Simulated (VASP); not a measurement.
Input of a VASP 6.6.1 run:

Contents of INCAR:

```
SYSTEM = RuBr6
PREC = Accurate
ENCUT = 520
EDIFF = 1E-7
ISMEAR = -1
SIGMA = 0.1
LREAL = .FALSE.
LASPH = .TRUE.
NELM = 60
ALGO = Normal
ISIF = 2
LWAVE = .FALSE.
LCHARG = .TRUE.
GGA = PE
LELF = .TRUE.
LVHAR = .TRUE.
NBANDS = 37
```

Contents of KPOINTS:

```
regular mesh
0
G
  3 3 3
  0 0 0
```

File POSCAR:

```
RuBr6
1.0
    6.5136735600     -0.0000002900      0.0000000000
   -3.2568365300      5.6410069200      0.0000000000
    0.0000000000      0.0000000000      5.8844340000
Ru Br
1 6
Direct
   -0.0057649269     -0.0025401496      0.6648897753
    0.3357147189      0.2525754919      0.3964311606
   -0.0902286594      0.3236048102      0.6278179006
    0.8103812708      0.0042615149      0.0475799372
    0.5840928781      0.6874696706      0.6142283183
    0.0733485264      0.7391689251      0.3870929643
    0.2896310313     -0.0157312191      0.8940754540
```

Potentials or basis: VASP PAW PBE potentials, release 64 (Ru_pv, Br).

Launch:

```bash
$ cat potpaw_PBE.64/Ru_pv/POTCAR potpaw_PBE.64/Br/POTCAR > POTCAR
$ mpirun -np 1 vasp_std > vasp.out
```

(1) Estimate the largest force.

(2) Estimate the band gap on the k mesh.

(3) Estimate the pressure.

Results:

(1) 0.503 eV/Å.

(2) none (metal or under the smearing width).

(3) 1.9 GPa.

Caveat: the k mesh is coarse (spacing up to 0.37 Å⁻¹), so the values aren't converged.

The PBE single point behind this (7 atoms in its input) took 3.6 min of wall time on one MPI rank of Intel Xeon Platinum 8259CL (Skylake/Cascade Lake). The host was shared with other jobs.
